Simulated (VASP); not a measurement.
# AlInSb2 (P-4m2) in VASP: notebook

The runs below take AlInSb2 through single point, with PBEsol.

All numbers are computed with VASP 6.6.1; they aren't measurements. Logs are shortened: lines on timing, memory, paths and dates and some standing lists are left out, and cuts for length are marked.

**1. The cell of the first run**

The structure is tetragonal, space group P-4m2 (No. 115). The conventional cell has a = 4.439 Å, b = 4.439 Å, c = 6.444 Å, α = 90.00°, β = 90.00°, γ = 90.00°. Al (site symmetry -4m2) has 4 Sb at 2.68 Å within 3.5 Å. In (site symmetry -4m2) has 4 Sb at 2.81 Å within 3.7 Å. Sb (site symmetry 2mm) has 2 Al at 2.68 Å and 2 In at 2.81 Å within 3.5 Å.

**2. Single point, PBEsol (strain -0.015 along x and y, +0.015 along z)**

The input, INCAR:

```
PREC = Accurate
ENCUT = 500
EDIFF = 1E-6
ISMEAR = 0
SIGMA = 0.03
LREAL = False
LASPH = True
NELM = 120
ALGO = Normal
ISIF = 2
LWAVE = False
LCHARG = True
GGA = PS
LELF = True
LVHAR = True
NBANDS = 21
GGA_COMPAT = False
```

The input, KPOINTS:

```
Automatic mesh
0
Gamma
  8 8 6
```

The input, POSCAR:

```
AlInSb2
1.0
    4.4385730569      0.0000000000      0.0000000000
    0.0000000000      4.4385730569      0.0000000000
    0.0000000000      0.0000000000      6.4440553348
Al In Sb
1 1 2
Direct
    0.0000000000      0.0000000000      0.0000000000
    0.5000000000      0.5000000000      0.5000000000
    0.0000000000      0.5000000000      0.2333653700
    0.5000000000      0.0000000000      0.7666346300
```

Potentials or basis: VASP PAW PBE potentials, release 64 (Al, In_d, Sb).

On the command line:

```console
$ cat potpaw_PBE.64/Al/POTCAR potpaw_PBE.64/In_d/POTCAR potpaw_PBE.64/Sb/POTCAR > POTCAR
$ mpirun -np 1 vasp_std > vasp.out
```

OUTCAR:

```text
PREC = Accurate
   ENCUT = 500
   EDIFF = 1E-6
   ISMEAR = 0
   LREAL = False
   LASPH = True
   NELM = 120
   ISIF = 2
   GGA = PS

 ion  position               nearest neighbor table
   1  0.000  0.000  0.000-   3 2.68   4 2.68   3 2.68   4 2.68
   2  0.500  0.500  0.500-   3 2.81   4 2.81   4 2.81   3 2.81
   3  0.000  0.500  0.233-   1 2.68   1 2.68   2 2.81   2 2.81
   4  0.500  0.000  0.767-   1 2.68   1 2.68   2 2.81   2 2.81

  LATTYP: Found a simple tetragonal cell.
 ALAT       =     4.4385730569
 C/A-ratio  =     1.4518304086

  Lattice vectors:

 A1 = (   4.4385730569,   0.0000000000,   0.0000000000)
 A2 = (   0.0000000000,   4.4385730569,   0.0000000000)
 A3 = (   0.0000000000,   0.0000000000,   6.4440553348)

Analysis of symmetry for initial positions (statically):
=====================================================================
 Subroutine PRICEL returns:
 Original cell was already a primitive cell.

 Routine SETGRP: Setting up the symmetry group for a
 simple tetragonal supercell.

 Subroutine GETGRP returns: Found  8 space group operations
 (whereof  8 operations were pure point group operations)
 out of a pool of 16 trial point group operations.

The static configuration has the point symmetry D_2d.

Analysis of symmetry for dynamics (positions and initial velocities):
=====================================================================
 Subroutine PRICEL returns:
 Original cell was already a primitive cell.

 Routine SETGRP: Setting up the symmetry group for a
 simple tetragonal supercell.

 Subroutine GETGRP returns: Found  8 space group operations
 (whereof  8 operations were pure point group operations)
 out of a pool of 16 trial point group operations.

The dynamic configuration has the point symmetry D_2d.

 Subroutine INISYM returns: Found  8 space group operations
 (whereof  8 operations are pure point group operations),
 and found     1 'primitive' translations

----------------------------------------------------------------------------------------

                                     Primitive cell

  volume of cell :     126.9539

  direct lattice vectors                    reciprocal lattice vectors
     4.438573057  0.000000000  0.000000000     0.225297632  0.000000000  0.000000000
     0.000000000  4.438573057  0.000000000     0.000000000  0.225297632  0.000000000
     0.000000000  0.000000000  6.444055335     0.000000000  0.000000000  0.155181784

  length of vectors
     4.438573057  4.438573057  6.444055335     0.225297632  0.225297632  0.155181784

  position of ions in fractional coordinates (direct lattice)
     0.000000000  0.000000000  0.000000000
     0.500000000  0.500000000  0.500000000
     0.000000000  0.500000000  0.233365370
     0.500000000  0.000000000  0.766634630

  ion indices of the primitive-cell ions
   primitive index   ion index
                 1           1
                 2           2
                 3           3
                 4           4

----------------------------------------------------------------------------------------

 KPOINTS: Automatic mesh

Automatic generation of k-mesh.
 Grid dimensions read from file:
 generate k-points for:    8    8    6

 Generating k-lattice:

  Cartesian coordinates                     Fractional coordinates (reciprocal lattice)
     0.028162204  0.000000000  0.000000000     0.125000000  0.000000000  0.000000000
     0.000000000  0.028162204  0.000000000     0.000000000  0.125000000  0.000000000
     0.000000000  0.000000000  0.025863631     0.000000000  0.000000000  0.166666667

  Length of vectors
     0.028162204  0.028162204  0.025863631

  Shift w.r.t. Gamma in fractional coordinates (k-lattice)
     0.000000000  0.000000000  0.000000000

 Subroutine IBZKPT returns following result:
 ===========================================

 Found     60 irreducible k-points:

 Following reciprocal coordinates:
            Coordinates               Weight
  0.000000  0.000000  0.000000      1.000000
  0.125000  0.000000  0.000000      4.000000
  0.250000  0.000000  0.000000      4.000000
  0.375000  0.000000  0.000000      4.000000
  0.500000  0.000000  0.000000      2.000000
  0.125000  0.125000  0.000000      4.000000
[... 16 lines left out ...]
  0.375000  0.125000  0.166667     16.000000
  0.500000  0.125000  0.166667      8.000000
 [... further k-points ...]
   k-points           NKPTS =     60   k-points in BZ     NKDIM =     60   number of bands    NBANDS=     21
   number of dos      NEDOS =    301   number of ions     NIONS =      4
   total plane-waves  NPLWV =  49152
   dimension x,y,z NGX =    32 NGY =   32 NGZ =   48
   dimension x,y,z NGXF=    64 NGYF=   64 NGZF=   96
   ions per type =               1   1   2
   NGX,Y,Z   is equivalent  to a cutoff of  11.99, 11.99, 12.38 a.u.
   NGXF,Y,Z  is equivalent  to a cutoff of  23.97, 23.97, 24.77 a.u.
 SYSTEM =  unknown system
   PREC   = accura    normal or accurate (medium, high low for compatibility)
   ISTART =      0    job   : 0-new  1-cont  2-samecut
   ICHARG =      2    charge: 1-file 2-atom 10-const
   ISPIN  =      1    spin polarized calculation?
   LNONCOLLINEAR =      F non collinear calculations
   LSORBIT =      F    spin-orbit coupling
   LASPH  =      T    aspherical Exc in radial PAW
   ENCUT  =  500.0 eV  36.75 Ry    6.06 a.u.   8.09  8.09 11.75*2*pi/ulx,y,z
   NELM   =    120;   NELMIN=  2; NELMDL= -5     # of ELM steps
   EDIFF  = 0.1E-05   stopping-criterion for ELM
   LREAL  =      F    real-space projection
   EDIFFG = 0.1E-04   stopping-criterion for IOM
   NSW    =      0    number of steps for IOM
   IBRION =     -1    ionic relax: 0-MD 1-quasi-New 2-CG
   NFREE  =      0    steps in history (QN), initial steepest desc. (CG)
   ISIF   =      2    stress and relaxation
   ISYM   =      2    0-nonsym 1-usesym 2-fastsym
   POTIM  = 0.5000    time-step for ionic-motion
   TEBEG  =    0.0;   TEEND  =   0.0 temperature during run
   PSTRESS=    0.0 pullay stress
   NELECT =      26.0000    total number of electrons
   NUPDOWN=      -1.0000    fix difference up-down
   EMIN   =  10.00;   EMAX   =-10.00  energy-range for DOS
   EFERMI =   0.00;   METHOD = LEGACY
   ISMEAR =     0;   SIGMA  =   0.03  broadening in eV -4-tet -1-fermi 0-gaus
   EFERMI_NEDOS =   21; number of points for ismear=-14 and -15
   IALGO  =     38    algorithm
   IMIX   =      4    mixing-type and parameters
     AMIX     =   0.40;   BMIX     =  1.00
     AMIX_MAG =   1.60;   BMIX_MAG =  1.00
  volume/ion in A,a.u.               =      31.74       214.18
  Fermi-wavevector in a.u.,A,eV,Ry     =   0.964978  1.823543 12.669500  0.931182
  Thomas-Fermi vector in A             =   2.094655
   LORBIT       =      0    0 simple, 1 ext, 2 COOP (PROOUT), +10 PAW based schemes
   GGA     = PS    functional components
   LHFCALC =     F    Hartree Fock is set to
   AEXX    =    0.0000 exact exchange contribution
   IVDW    =     0    specifies the selected vdW correction
   LEPSILON=     F    determine dielectric tensor
   LRPA    =     F    only Hartree local field effects (RPA)
 non-spin polarized calculation
 Gauss-broadening in eV      SIGMA  =   0.03
  energy-cutoff  :      500.00
  volume of cell :      126.95
 maximum number of plane-waves:      3288
   NGX = 17   NGY = 17   NGZ = 23

 number of electron      26.0000005 magnetization

 Free energy of the ion-electron system (eV)
  ---------------------------------------------------
  ext. energy  EPLUGINS =         0.00000000
  ---------------------------------------------------
  free energy    TOTEN  =       -16.53317026 eV

  energy without entropy =      -16.53317026  energy(sigma->0) =      -16.53317026

 E-fermi :   4.9937     XC(G=0):  -8.8072

 val. band max:        4.8211788135   @ k =   0.0000   0.0000   0.0000
 cond. band min:       5.2705789727   @ k =   0.0000   0.0000   0.0000
 fundamental gap:      0.4494001592
 Fermi energy:         4.9936781458

 k-point     1 :       0.0000    0.0000    0.0000
  band No.  band energies     occupation
      1      -9.6852      2.00000
      2      -9.6168      2.00000
      3      -9.6168      2.00000
      4      -9.5621      2.00000
      5      -9.5561      2.00000
      6      -5.9373      2.00000
[... 13 lines left out ...]
     20      10.6675      0.00000
     21      12.4980      0.00000

 k-point     2 :       0.1250    0.0000    0.0000
  band No.  band energies     occupation
      1      -9.6817      2.00000
      2      -9.6220      2.00000
      3      -9.6165      2.00000
      4      -9.5609      2.00000
      5      -9.5575      2.00000
      6      -5.8413      2.00000
[... 13 lines left out ...]
     20      11.2107      0.00000
     21      11.7223      0.00000

 k-point     3 :       0.2500    0.0000    0.0000
  band No.  band energies     occupation
      1      -9.6743      2.00000
      2      -9.6335      2.00000
      3      -9.6158      2.00000
      4      -9.5609      2.00000
      5      -9.5578      2.00000
      6      -5.5639      2.00000
[... 13 lines left out ...]
     20      10.8836      0.00000
     21      11.2309      0.00000
[... 457 lines left out ...]
 k-point    23 :       0.3750    0.1250    0.1667
  band No.  band energies     occupation
      1      -9.6699      2.00000
      2      -9.6426      2.00000
      3      -9.6148      2.00000
      4      -9.5660      2.00000
      5      -9.5535      2.00000
      6      -4.9975      2.00000
[... 13 lines left out ...]
     20      10.0990      0.00000
     21      10.8575      0.00000

 k-point    24 :       0.5000    0.1250    0.1667
  band No.  band energies     occupation
      1      -9.6710      2.00000
      2      -9.6439      2.00000
      3      -9.6138      2.00000
      4      -9.5675      2.00000
      5      -9.5519      2.00000
      6      -4.5975      2.00000
[... 13 lines left out ...]
     20      10.0641      0.00000
     21      10.1657      0.00000

 [... further k-points ...]

------------------------ aborting loop because EDIFF is reached ----------------------------------------

  FORCE on cell =-STRESS in cart. coord.  units (eV):
  Direction    XX          YY          ZZ          XY          YZ          ZX
  --------------------------------------------------------------------------------------
  -------------------------------------------------------------------------------------
  Total        0.3482376      0.3482376     -0.3975602      0.0000000      0.0000000     -0.0000000
  in kB        4.3948117      4.3948117     -5.0172697      0.0000000      0.0000000     -0.0000000
  external PRESSURE =       1.2574512 kB  Pullay stress =       0.0000000 kB

 VOLUME and BASIS-vectors are now :
 -----------------------------------------------------------------------------
  energy-cutoff  :      500.00
  volume of cell :      126.95
      direct lattice vectors                 reciprocal lattice vectors
     4.438573057  0.000000000  0.000000000     0.225297632  0.000000000  0.000000000
     0.000000000  4.438573057  0.000000000     0.000000000  0.225297632  0.000000000
     0.000000000  0.000000000  6.444055335     0.000000000  0.000000000  0.155181784

 POSITION                                       TOTAL-FORCE (eV/Angst)
 -----------------------------------------------------------------------------------
      0.00000      0.00000      0.00000         0.000000     -0.000000      0.000000
      2.21929      2.21929      3.22203         0.000000      0.000000      0.000000
      0.00000      2.21929      1.50382         0.000000     -0.000000      0.053705
      2.21929      0.00000      4.94024         0.000000     -0.000000     -0.053705
 -----------------------------------------------------------------------------------
    total drift:                                0.000000      0.000000     -0.000000

  FREE ENERGIE OF THE ION-ELECTRON SYSTEM (eV)
  ---------------------------------------------------
  free  energy   TOTEN  =       -16.5331702613 eV

  energy  without entropy=      -16.5331702613  energy(sigma->0) =      -16.53317026
```

Wall time 40 s (1 thread of Intel Xeon 6975P-C (Granite Rapids), shared host); peak memory 0.31 GiB.

Results:

```
Free energy            : -16.5332 eV
Pressure               : 0.1 GPa
Largest force          : 0.054 eV/Å
Band gap on the k mesh : 0.45 eV
```

Forces in eV/Å, atoms in the order of the input:
```
Al   0.000  0.000  0.000
In   0.000  0.000  0.000
Sb   0.000  0.000  0.054
Sb   0.000  0.000 -0.054
```

Levels at points of the mesh, in eV from the valence-band top:
```csv
k point,band 10,band 11,band 12,band 13,band 14,band 15,band 16,band 17
"(0.00, 0.00, 0.00)",-2.24,-0.31,0.00,0.00,0.45,1.34,1.36,2.94
"(0.50, 0.00, 0.00)",-3.04,-2.80,-1.26,-0.75,1.98,2.55,4.28,4.31
"(0.50, 0.50, 0.00)",-2.45,-2.31,-2.31,-2.22,0.70,1.10,1.10,1.67
"(0.00, 0.00, 0.50)",-1.67,-1.67,-1.15,-1.15,1.41,1.70,2.58,2.88
"(0.50, 0.00, 0.50)",-1.23,-1.14,-1.08,-0.66,0.56,0.93,3.27,3.66
"(0.50, 0.50, 0.50)",-3.12,-2.93,-2.79,-2.79,3.50,3.72,3.72,3.86
```

Caveat: the cell differs from its parent crystal (strain -0.015 along x and y, +0.015 along z); the PAW data sets were made with another functional, which shifts forces and pressure a little; spin-orbit coupling is left out, which moves the levels of the heavy elements.

**3. Single point, PBEsol (strain -0.015 along x and y, +0.030 along z)**

The input, INCAR:

```
PREC = Accurate
ENCUT = 500
EDIFF = 1E-6
ISMEAR = 0
SIGMA = 0.03
LREAL = F
LASPH = T
NELM = 120
ALGO = Normal
ISIF = 2
LWAVE = F
LCHARG = F
GGA = PS
NBANDS = 21
GGA_COMPAT = F
```

The input, KPOINTS:

```
regular mesh
0
Gamma
  8 8 6
```

Changes to POSCAR since step 2:

```diff
@@ -4,3 +4,3 @@
     0.0000000000      4.4385730569      0.0000000000
-    0.0000000000      0.0000000000      6.4440553348
+    0.0000000000      0.0000000000      6.5392876797
 Al In Sb
```

Potentials or basis: VASP PAW PBE potentials, release 64 (Al, In_d, Sb).

On the command line:

```console
$ cat potpaw_PBE.64/Al/POTCAR potpaw_PBE.64/In_d/POTCAR potpaw_PBE.64/Sb/POTCAR > POTCAR
$ mpirun -np 1 vasp_std > vasp.out
```

It took 41 s on 1 thread of Intel Xeon 6975P-C (Granite Rapids), shared host; peak memory 0.32 GiB.

The run converged. Its results:

```yaml
Free_energy: -16.5212 eV
Pressure: -0.6 GPa
Largest_force: 0.068 eV/Å
Band_gap_on_the_k_mesh: 0.32 eV
```

Forces in eV/Å, atoms in the order of the input:
```
Al   0.000  0.000  0.000
In   0.000  0.000  0.000
Sb   0.000  0.000  0.068
Sb   0.000  0.000 -0.068
```

Stress tensor (GPa, compression positive):
```
-0.08  0.00  0.00
 0.00 -0.08  0.00
 0.00  0.00 -1.57
```

Levels at points of the mesh, in eV from the valence-band top:
| k point | band 9 | band 10 | band 11 | band 12 | band 13 | band 14 | band 15 | band 16 | band 17 | band 18 |
| --- | --- | --- | --- | --- | --- | --- | --- | --- | --- | --- |
| (0.00, 0.00, 0.00) | -2.17 | -2.17 | -0.36 | 0.00 | 0.00 | 0.32 | 1.36 | 1.41 | 2.90 | 2.90 |
| (0.50, 0.00, 0.00) | -4.69 | -3.05 | -2.80 | -1.22 | -0.70 | 2.00 | 2.53 | 4.19 | 4.27 | 4.27 |
| (0.50, 0.50, 0.00) | -5.59 | -2.46 | -2.32 | -2.32 | -2.22 | 0.64 | 1.07 | 1.07 | 1.62 | 7.95 |
| (0.00, 0.00, 0.50) | -3.37 | -1.63 | -1.63 | -1.11 | -1.11 | 1.45 | 1.74 | 2.54 | 2.81 | 5.12 |
| (0.50, 0.00, 0.50) | -5.38 | -1.19 | -1.19 | -1.14 | -0.62 | 0.48 | 0.87 | 3.20 | 3.68 | 3.78 |
| (0.50, 0.50, 0.50) | -5.49 | -3.08 | -2.91 | -2.76 | -2.76 | 3.32 | 3.62 | 3.62 | 3.69 | 3.91 |

Caveat: the cell differs from its parent crystal (strain -0.015 along x and y, +0.030 along z); the PAW data sets were made with another functional, which shifts forces and pressure a little; spin-orbit coupling is left out, which moves the levels of the heavy elements.
